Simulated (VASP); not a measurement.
# CoGe (P1) in VASP: notebook

Runs on CoGe. Level: PBEsol. Tasks: single point, relaxation of cell and atoms.

Program: VASP 6.6.1. These are calculated values, not measurements. Logs are shortened: lines on timing, memory, paths and dates and some standing lists are left out, and cuts for length are marked.

**1. The cell of the first run**

The typed cell holds 8 atoms: a = 4.578 Å, b = 4.629 Å, c = 4.504 Å, α = 89.60°, β = 90.67°, γ = 92.13°.

**2. Single point, PBEsol**

INCAR reads:

```
SYSTEM = CoGe
PREC = Accurate ; ENCUT = 600
EDIFF = 1E-6 ; ISMEAR = 0
SIGMA = 0.1 ; LREAL = .False.
LASPH = .True. ; NELM = 120
ALGO = Normal ; ISIF = 2
LWAVE = .False. ; LCHARG = .False.
GGA = PS ; NBANDS = 56
GGA_COMPAT = .False.
```

KPOINTS reads:

```
regular mesh
0
Gamma
  4 4 4
  0 0 0
```

POSCAR reads:

```
CoGe
1.0
    4.5773962183     -0.0664334634     -0.0185573070
   -0.1047928102      4.6275315091     -0.0190723359
   -0.0340050505      0.0491134979      4.5038640718
Co Ge
4 4
Direct
    0.1589797855      0.1307259368      0.1372606278
    0.3685086337      0.8528329582      0.6368576830
    0.6368189542      0.3401790883      0.8765026736
    0.8710370752      0.6286362874      0.3609217651
    0.8464286118      0.8363839341      0.8366277263
    0.6411515089      0.1674578677      0.3414312901
    0.3434041673      0.6401913579      0.1818191575
    0.1622138849      0.3347359259      0.6867765715
```

Potentials or basis: VASP PAW PBE potentials, release 64 (Co, Ge_d).

Run with:

```sh
$ cat potpaw_PBE.64/Co/POTCAR potpaw_PBE.64/Ge_d/POTCAR > POTCAR
$ mpirun -np 1 vasp_std > vasp.out
```

OUTCAR:

```text
SYSTEM = CoGe
   PREC = Accurate
   ENCUT = 600
   EDIFF = 1E-6
   ISMEAR = 0
   LREAL = .False.
   LASPH = .True.
   NELM = 120
   ISIF = 2
   GGA = PS

 ion  position               nearest neighbor table
   1  0.159  0.131  0.137-   8 2.23   5 2.36   6 2.38   7 2.46   7 2.48   6 2.56   3 2.64   8 2.65
                             2 2.76   2 2.80   4 2.82   3 2.85   4 2.89
   2  0.369  0.853  0.637-   7 2.28   6 2.31   5 2.36   8 2.47   8 2.55   5 2.56   7 2.64   3 2.75
                             4 2.75   1 2.76   1 2.80   4 2.86   3 2.91
   3  0.637  0.340  0.877-   6 2.24   8 2.32   7 2.42   5 2.46   6 2.55   5 2.56   8 2.56   1 2.64
                             2 2.75   4 2.75   1 2.85   4 2.87   2 2.91
   4  0.871  0.629  0.361-   7 2.32   6 2.35   5 2.36   8 2.42   7 2.54   5 2.55   6 2.74   3 2.75
                             2 2.75   1 2.82   2 2.86   3 2.87   1 2.89
   5  0.846  0.836  0.837-   2 2.36   4 2.36   1 2.36   3 2.46   4 2.55   2 2.56   3 2.56   8 2.76
                             6 2.87   8 2.87   7 2.91   7 2.91
   6  0.641  0.167  0.341-   3 2.24   2 2.31   4 2.35   1 2.38   3 2.55   1 2.56   7 2.71   4 2.74
                             8 2.84   7 2.84   5 2.87   8 2.92
   7  0.343  0.640  0.182-   2 2.28   4 2.32   3 2.42   1 2.46   1 2.48   4 2.54   2 2.64   6 2.71
                             8 2.75   8 2.79   6 2.84   5 2.91   5 2.91
   8  0.162  0.335  0.687-   1 2.23   3 2.32   4 2.42   2 2.47   2 2.55   3 2.56   1 2.65   7 2.75
                             5 2.76   7 2.79   6 2.84   5 2.87   6 2.92

  LATTYP: Found a triclinic cell.
 ALAT       =     4.5779158924
 B/A-ratio  =     1.3954404197
 C/A-ratio  =     0.9839106523
 COS(alpha) =     0.0033904878
 COS(beta)  =     0.0117602083
 COS(gamma) =     0.6897174006

  Lattice vectors:

 A1 = (  -4.5773962183,   0.0664334634,   0.0185573070)
 A2 = (  -4.4726034081,  -4.5610980457,   0.0376296429)
 A3 = (  -0.0340050505,   0.0491134979,   4.5038640718)

Analysis of symmetry for initial positions (statically):
=====================================================================
 Subroutine PRICEL returns:
 Original cell was already a primitive cell.

 Routine SETGRP: Setting up the symmetry group for a
 triclinic supercell.

 Subroutine GETGRP returns: Found  1 space group operations
 (whereof  1 operations were pure point group operations)
 out of a pool of  2 trial point group operations.

The static configuration has the point symmetry C_1 .

Analysis of symmetry for dynamics (positions and initial velocities):
=====================================================================
 Subroutine PRICEL returns:
 Original cell was already a primitive cell.

 Routine SETGRP: Setting up the symmetry group for a
 triclinic supercell.

 Subroutine GETGRP returns: Found  1 space group operations
 (whereof  1 operations were pure point group operations)
 out of a pool of  2 trial point group operations.

The dynamic configuration has the point symmetry C_1 .

 Subroutine INISYM returns: Found  1 space group operations
 (whereof  1 operations are pure point group operations),
 and found     1 'primitive' translations

----------------------------------------------------------------------------------------

                                     Primitive cell

  volume of cell :      95.3711

  direct lattice vectors                    reciprocal lattice vectors
     4.577396218 -0.066433463 -0.018557307     0.218543204  0.004955600  0.001596004
    -0.104792810  4.627531509 -0.019072336     0.003127738  0.216159146 -0.002333546
    -0.034005051  0.049113498  4.503864072     0.000913710  0.000935779  0.222028262

  length of vectors
     4.577915892  4.628757193  4.504260212     0.218605209  0.216194367  0.222032114

  position of ions in fractional coordinates (direct lattice)
     0.158979786  0.130725937  0.137260628
     0.368508634  0.852832958  0.636857683
     0.636818954  0.340179088  0.876502674
     0.871037075  0.628636287  0.360921765
     0.846428612  0.836383934  0.836627726
     0.641151509  0.167457868  0.341431290
     0.343404167  0.640191358  0.181819158
     0.162213885  0.334735926  0.686776571

  ion indices of the primitive-cell ions
   primitive index   ion index
                 1           1
                 2           2
                 3           3
                 4           4
                 5           5
                 6           6
                 7           7
                 8           8

----------------------------------------------------------------------------------------

 KPOINTS: regular mesh

Automatic generation of k-mesh.
 Grid dimensions read from file:
 generate k-points for:    4    4    4

 Generating k-lattice:

  Cartesian coordinates                     Fractional coordinates (reciprocal lattice)
     0.054635801  0.001238900  0.000399001     0.250000000  0.000000000  0.000000000
     0.000781935  0.054039786 -0.000583386     0.000000000  0.250000000  0.000000000
     0.000228428  0.000233945  0.055507065     0.000000000  0.000000000  0.250000000

  Length of vectors
     0.054651302  0.054048592  0.055508028

  Shift w.r.t. Gamma in fractional coordinates (k-lattice)
     0.000000000  0.000000000  0.000000000

 Subroutine IBZKPT returns following result:
 ===========================================

 Found     36 irreducible k-points:

 Following reciprocal coordinates:
            Coordinates               Weight
  0.000000  0.000000  0.000000      1.000000
  0.250000  0.000000  0.000000      2.000000
  0.500000  0.000000  0.000000      1.000000
  0.000000  0.250000 -0.000000      2.000000
  0.250000  0.250000  0.000000      2.000000
  0.500000  0.250000  0.000000      2.000000
[... 16 lines left out ...]
  0.000000 -0.250000  0.250000      2.000000
  0.250000 -0.250000  0.250000      2.000000
 [... further k-points ...]
   k-points           NKPTS =     36   k-points in BZ     NKDIM =     36   number of bands    NBANDS=     56
   number of dos      NEDOS =    301   number of ions     NIONS =      8
   total plane-waves  NPLWV =  57600
   dimension x,y,z NGX =    40 NGY =   40 NGZ =   36
   dimension x,y,z NGXF=    80 NGYF=   80 NGZF=   72
   ions per type =               4   4
   NGX,Y,Z   is equivalent  to a cutoff of  14.53, 14.37, 13.29 a.u.
   NGXF,Y,Z  is equivalent  to a cutoff of  29.05, 28.73, 26.57 a.u.
 SYSTEM =  CoGe
   PREC   = accura    normal or accurate (medium, high low for compatibility)
   ISTART =      0    job   : 0-new  1-cont  2-samecut
   ICHARG =      2    charge: 1-file 2-atom 10-const
   ISPIN  =      1    spin polarized calculation?
   LNONCOLLINEAR =      F non collinear calculations
   LSORBIT =      F    spin-orbit coupling
   LASPH  =      T    aspherical Exc in radial PAW
   ENCUT  =  600.0 eV  44.10 Ry    6.64 a.u.   9.14  9.24  9.00*2*pi/ulx,y,z
   NELM   =    120;   NELMIN=  2; NELMDL= -5     # of ELM steps
   EDIFF  = 0.1E-05   stopping-criterion for ELM
   LREAL  =      F    real-space projection
   EDIFFG = 0.1E-04   stopping-criterion for IOM
   NSW    =      0    number of steps for IOM
   IBRION =     -1    ionic relax: 0-MD 1-quasi-New 2-CG
   NFREE  =      0    steps in history (QN), initial steepest desc. (CG)
   ISIF   =      2    stress and relaxation
   ISYM   =      2    0-nonsym 1-usesym 2-fastsym
   POTIM  = 0.5000    time-step for ionic-motion
   TEBEG  =    0.0;   TEEND  =   0.0 temperature during run
   PSTRESS=    0.0 pullay stress
   NELECT =      92.0000    total number of electrons
   NUPDOWN=      -1.0000    fix difference up-down
   EMIN   =  10.00;   EMAX   =-10.00  energy-range for DOS
   EFERMI =   0.00;   METHOD = LEGACY
   ISMEAR =     0;   SIGMA  =   0.10  broadening in eV -4-tet -1-fermi 0-gaus
   EFERMI_NEDOS =   21; number of points for ismear=-14 and -15
   IALGO  =     38    algorithm
   IMIX   =      4    mixing-type and parameters
     AMIX     =   0.40;   BMIX     =  1.00
     AMIX_MAG =   1.60;   BMIX_MAG =  1.00
  volume/ion in A,a.u.               =      11.92        80.45
  Fermi-wavevector in a.u.,A,eV,Ry     =   1.617578  3.056779 35.600427  2.616558
  Thomas-Fermi vector in A             =   2.711980
   LORBIT       =      0    0 simple, 1 ext, 2 COOP (PROOUT), +10 PAW based schemes
   GGA     = PS    functional components
   LHFCALC =     F    Hartree Fock is set to
   AEXX    =    0.0000 exact exchange contribution
   IVDW    =     0    specifies the selected vdW correction
   LEPSILON=     F    determine dielectric tensor
   LRPA    =     F    only Hartree local field effects (RPA)
 non-spin polarized calculation
 Gauss-broadening in eV      SIGMA  =   0.10
  energy-cutoff  :      600.00
  volume of cell :       95.37
 maximum number of plane-waves:      3208
 NGX is ok and might be reduce to    40
   NGX = 19   NGY = 19   NGZ = 17

 number of electron      91.9999996 magnetization

 Free energy of the ion-electron system (eV)
  ---------------------------------------------------
  ext. energy  EPLUGINS =         0.00000000
  ---------------------------------------------------
  free energy    TOTEN  =       -52.74071047 eV

  energy without entropy =      -52.73170537  energy(sigma->0) =      -52.73620792

 E-fermi :  10.6182     XC(G=0): -13.4718

 val. band max:       10.6157414945   @ k =   0.0000   0.0000   0.0000
 cond. band min:      10.6335802706   @ k =   0.5000   0.0000   0.5000
 fundamental gap:      0.0178387762
 Fermi energy:        10.6182309175

 k-point     1 :       0.0000    0.0000    0.0000
  band No.  band energies     occupation
      1     -14.1964      2.00000
      2     -14.1744      2.00000
      3     -14.1642      2.00000
      4     -14.1476      2.00000
      5     -14.1368      2.00000
      6     -14.1201      2.00000
[... 48 lines left out ...]
     55      14.2799      0.00000
     56      15.4188      0.00000

 k-point     2 :       0.2500    0.0000    0.0000
  band No.  band energies     occupation
      1     -14.1972      2.00000
      2     -14.1718      2.00000
      3     -14.1615      2.00000
      4     -14.1459      2.00000
      5     -14.1339      2.00000
      6     -14.1239      2.00000
[... 48 lines left out ...]
     55      15.0315      0.00000
     56      16.0397      0.00000
[... 1237 lines left out ...]
     55      15.0271      0.00000
     56      15.5557      0.00000

 k-point    24 :       0.2500   -0.2500    0.2500
  band No.  band energies     occupation
      1     -14.1953      2.00000
      2     -14.1733      2.00000
      3     -14.1643      2.00000
      4     -14.1509      2.00000
      5     -14.1373      2.00000
      6     -14.1187      2.00000
[... 48 lines left out ...]
     55      15.6782      0.00000
     56      16.3204      0.00000

 [... further k-points ...]
[... 5 lines left out ...]
  --------------------------------------------------------------------------------------
  -------------------------------------------------------------------------------------
  Total        0.5687152     -0.0556944      4.1220966      2.0167876     -1.2668801      0.8504221
  in kB        9.5540731     -0.9356319     69.2487398     33.8808175    -21.2828218     14.2865783
  external PRESSURE =      25.9557270 kB  Pullay stress =       0.0000000 kB

 VOLUME and BASIS-vectors are now :
 -----------------------------------------------------------------------------
  energy-cutoff  :      600.00
  volume of cell :       95.37
      direct lattice vectors                 reciprocal lattice vectors
     4.577396218 -0.066433463 -0.018557307     0.218543204  0.004955600  0.001596004
    -0.104792810  4.627531509 -0.019072336     0.003127738  0.216159146 -0.002333546
    -0.034005051  0.049113498  4.503864072     0.000913710  0.000935779  0.222028262

 POSITION                                       TOTAL-FORCE (eV/Angst)
 -----------------------------------------------------------------------------------
      0.70935      0.60112      0.61276        -1.077648     -0.597860      0.996258
      1.57578      3.95331      2.84522        -0.171051      0.139175      0.713062
      2.84952      1.57493      3.92934         0.492553      0.858820     -0.848099
      3.90893      2.86889      1.59739        -0.162847     -0.030898      0.382950
      3.75834      3.85525      3.73640        -0.138686     -0.345398      0.324741
      2.90565      0.74909      1.52267         1.182070     -0.696019      0.605499
      1.49863      2.94862      0.80031         0.276583      0.508336     -0.907213
      0.68409      1.57195      3.08375        -0.400974      0.163844     -1.267197
 -----------------------------------------------------------------------------------
    total drift:                                0.000095     -0.000599      0.000777

  FREE ENERGIE OF THE ION-ELECTRON SYSTEM (eV)
  ---------------------------------------------------
  free  energy   TOTEN  =       -52.7407104706 eV

  energy  without entropy=      -52.7317053714  energy(sigma->0) =      -52.73620792
```

Run time: 5.5 min. Hardware: 1 thread of Oxide Virtual Turin-like, shared host; peak memory 0.31 GiB.

Results:

| Property | Result |
| --- | --- |
| Free energy | -52.7407 eV |
| Pressure | 2.6 GPa |
| Largest force | 1.585 eV/Å |
| Band gap on the k mesh | zero (bands 46 and 47 overlap by 0.26 eV) |

Forces in eV/Å, atoms in the order of the input:
```
Co  -1.078 -0.598  0.996
Co  -0.171  0.139  0.713
Co   0.493  0.859 -0.848
Co  -0.163 -0.031  0.383
Ge  -0.139 -0.345  0.325
Ge   1.182 -0.696  0.605
Ge   0.277  0.508 -0.907
Ge  -0.401  0.164 -1.267
```

Caveat: the stress differs along the axes, from -0 to 7 GPa; the PAW data sets were made with another functional, which shifts forces and pressure a little; the run has no spin polarisation. Spin polarisation is off, so any magnetic state and its effect on volume and gap are missing.

**3. Relaxation of cell and atoms, PBEsol**

INCAR reads:

```
SYSTEM = CoGe
  PREC = Accurate
  ENCUT = 600
  EDIFF = 1E-7
  ISMEAR = 0
  SIGMA = 0.1
  LREAL = .FALSE.
  LASPH = .TRUE.
  NELM = 120
  ALGO = Normal
  ISIF = 3
  LWAVE = .FALSE.
  LCHARG = .FALSE.
  GGA = PS
  IBRION = 2
  NSW = 100
  EDIFFG = -0.05
  GGA_COMPAT = .FALSE.
  NELMIN = 4
```

KPOINTS reads:

```
Automatic mesh
0
G
  4 4 4
  0 0 0
```

POSCAR is that of step 2.

Potentials or basis: VASP PAW PBE potentials, release 64 (Co, Ge_d).

Run with:

```sh
$ cat potpaw_PBE.64/Co/POTCAR potpaw_PBE.64/Ge_d/POTCAR > POTCAR
$ mpirun -np 1 vasp_std > vasp.out
```

Run time: 40 min. Hardware: 1 thread of Oxide Virtual Turin-like, shared host; peak memory 0.32 GiB.

Results (log left out):

```yaml
Free_energy: -53.1474 eV
Relaxed_volume: 11.90 Å³/atom
Relaxed_cell: a = 4.565 Å, b = 4.569 Å, c = 4.565 Å, α = 89.94°, β = 90.06°, γ = 90.00°
Space_group_after_relaxing_to_0.1_Å: P2_13 (No. 198)
Energy_gained_by_relaxing: 50.8 meV/atom
Ionic_steps: 10
Pressure_after_relaxing: 0.3 GPa
Largest_force_after_relaxing: 0.039 eV/Å
Band_gap_on_the_k_mesh: zero (bands 46 and 47 overlap by 0.22 eV)
```

Forces in eV/Å, atoms in the order of the input:
```
Co   0.002  0.002 -0.013
Co  -0.001  0.005  0.011
Co   0.000 -0.021  0.009
Co  -0.016  0.012 -0.013
Ge   0.009  0.023  0.030
Ge   0.000  0.009  0.014
Ge  -0.011 -0.014 -0.029
Ge   0.016 -0.016 -0.009
```

Stress tensor (GPa, compression positive):
```
 0.28  0.01  0.09
 0.01  0.25 -0.08
 0.09 -0.08  0.38
```

Step by step:
```
step  energy change (eV)  largest force (eV/Å)  pressure (GPa)  volume (Å³)
   1              0.0000                1.5848            2.62        95.37
   2             -0.3135                0.5655           -5.03        98.05
   3             -0.3135                0.5710           -4.98        98.02
   4             -0.3581                0.4350            4.22        93.55
   5             -0.3832                0.3237            0.49        95.17
   6             -0.3998                0.1611            0.22        95.27
   7             -0.4027                0.1472            0.09        95.33
   8             -0.4056                0.0750           -0.14        95.45
   9             -0.4060                0.0560           -0.29        95.51
  10             -0.4067                0.0391            0.30        95.21
```

Final structure:
```
Co Ge
1.0
     4.56531    0.01896    0.00528
    -0.01901    4.56870   -0.03227
    -0.00989    0.03670    4.56450
Co Ge
4 4
Direct
  0.14187 0.12967 0.14623
  0.36493 0.85307 0.64576
  0.64192 0.35343 0.86840
  0.86544 0.62954 0.36866
  0.84391 0.83128 0.84670
  0.66319 0.15102 0.34687
  0.34432 0.65140 0.16783
  0.16297 0.33173 0.66774
```

Levels at points of the mesh, in eV from the Fermi level:
```csv
k point,band 43,band 44,band 45,band 46,band 47,band 48,band 49,band 50
"(0.00, 0.00, 0.00)",-0.71,-0.70,-0.07,-0.07,-0.06,1.88,1.88,1.89
"(0.50, 0.00, 0.00)",-0.59,-0.59,-0.43,-0.43,0.96,0.96,1.02,1.03
"(0.00, 0.50, 0.00)",-0.59,-0.59,-0.43,-0.42,0.96,0.96,1.02,1.03
"(0.50, 0.50, 0.00)",-0.89,-0.89,-0.02,-0.02,0.36,0.36,1.52,1.52
"(0.00, 0.00, 0.50)",-0.60,-0.59,-0.43,-0.42,0.95,0.96,1.02,1.03
"(0.50, 0.00, 0.50)",-0.89,-0.89,-0.02,-0.02,0.36,0.36,1.51,1.52
"(0.00, 0.50, 0.50)",-0.89,-0.89,-0.02,-0.02,0.36,0.36,1.53,1.53
"(0.50, 0.50, 0.50)",-1.03,-1.02,-0.25,-0.24,-0.24,-0.24,4.64,4.65
```

Caveat: the PAW data sets were made with another functional, which shifts forces and pressure a little; the run has no spin polarisation; the relaxation stopped at a loose force limit of 0.05 eV/Å, so its end isn't a converged minimum.

The gap in the log of VASP goes by the Fermi energy; the results here count the filled bands.